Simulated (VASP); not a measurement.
**A VASP 6.6.1 single-point calculation on TlBr**

INCAR

```
ISMEAR = -1
SIGMA = 0.02
NELM = 120
IBRION = -1
LREAL = .FALSE.
LWAVE = .FALSE.
ISIF = 2
EDIFF = 1E-7
LASPH = .TRUE.
NBANDS = 17
LCHARG = .FALSE.
ENCUT = 520
GGA = RP
PREC = Accurate
NSW = 0
```

KPOINTS

```
KPOINTS created by Atomic Simulation Environment
0
Gamma
4 4 4
0 0 0
```

POSCAR

```
Tl Br
 1.0000000000000000
     0.0000000000000000    3.1362753514000001    3.3016900214999998
     3.3016900214999998    0.0000000000000000    3.3016900214999998
     3.3016900214999998    3.1362753514000001    0.0000000000000000
 Tl  Br
   1   1
Cartesian
  0.0000000000000000  0.0000000000000000  0.0000000000000000
  3.3016900214999998  3.1362753514000001  3.3016900214999998
```

The recommended PBE PAW datasets give the neutral cell 20 valence electrons.

Command

```
mpirun -np 1 vasp_std
```

Problem. How does this run end, and what does it give?

Solution. It converged. Results: gap between bands v and c on the k mesh 1.99 eV; least direct gap on the k mesh 1.99 eV; pressure 4.9 GPa. Band v is the last that the valence electrons fill when counted band by band, and c is the next.

OSZICAR

```
N       E                     dE             d eps       ncg     rms          rms(c)
DAV:   1     0.998123192456E+02    0.99812E+02   -0.97343E+03   450   0.101E+03
DAV:   2    -0.104078450095E+01   -0.10085E+03   -0.98636E+02   550   0.222E+02
DAV:   3    -0.511828475912E+01   -0.40775E+01   -0.40686E+01   502   0.382E+01
DAV:   4    -0.514548187709E+01   -0.27197E-01   -0.27194E-01   585   0.378E+00
DAV:   5    -0.514573239195E+01   -0.25051E-03   -0.25051E-03   549   0.355E-01    0.349E+00
DAV:   6    -0.496227826195E+01    0.18345E+00   -0.34622E-01   463   0.254E+00    0.208E+00
DAV:   7    -0.495811771683E+01    0.41605E-02   -0.13686E-01   483   0.155E+00    0.896E-01
DAV:   8    -0.496812081828E+01   -0.10003E-01   -0.19977E-02   470   0.893E-01    0.159E-01
DAV:   9    -0.496884980638E+01   -0.72899E-03   -0.39205E-03   492   0.352E-01    0.703E-02
DAV:  10    -0.496911759229E+01   -0.26779E-03   -0.79895E-04   467   0.151E-01    0.364E-02
DAV:  11    -0.496918022688E+01   -0.62635E-04   -0.17932E-04   537   0.798E-02    0.119E-02
DAV:  12    -0.496920063088E+01   -0.20404E-04   -0.45114E-05   446   0.395E-02    0.567E-03
DAV:  13    -0.496920189959E+01   -0.12687E-05   -0.16609E-06   601   0.856E-03    0.337E-03
DAV:  14    -0.496920286585E+01   -0.96626E-06   -0.23408E-06   450   0.874E-03    0.645E-04
DAV:  15    -0.496920286529E+01    0.56207E-09   -0.34354E-08   431   0.952E-04
   1 F= -.49692029E+01 E0= -.49692029E+01  d E =-.645819E-12
```

Standard output (part)

```
POSCAR found type information on POSCAR TlBr
 POSCAR found :  2 types and       2 ions
 LDA part: xc-table for (Slater+PW92), standard interpolation
 POSCAR, INCAR and KPOINTS ok, starting setup
 WAVECAR not read
 entering main loop
```

On sound settings PBE gives a gap of 1.80 eV on its mesh and a pressure of 3.0 GPa for the intended cell.

Cost: the VASP run behind this (2 atoms in its input) needed 16 s on one MPI rank of Intel Xeon Platinum 8488C. The host was shared with other jobs, which can slow a run.
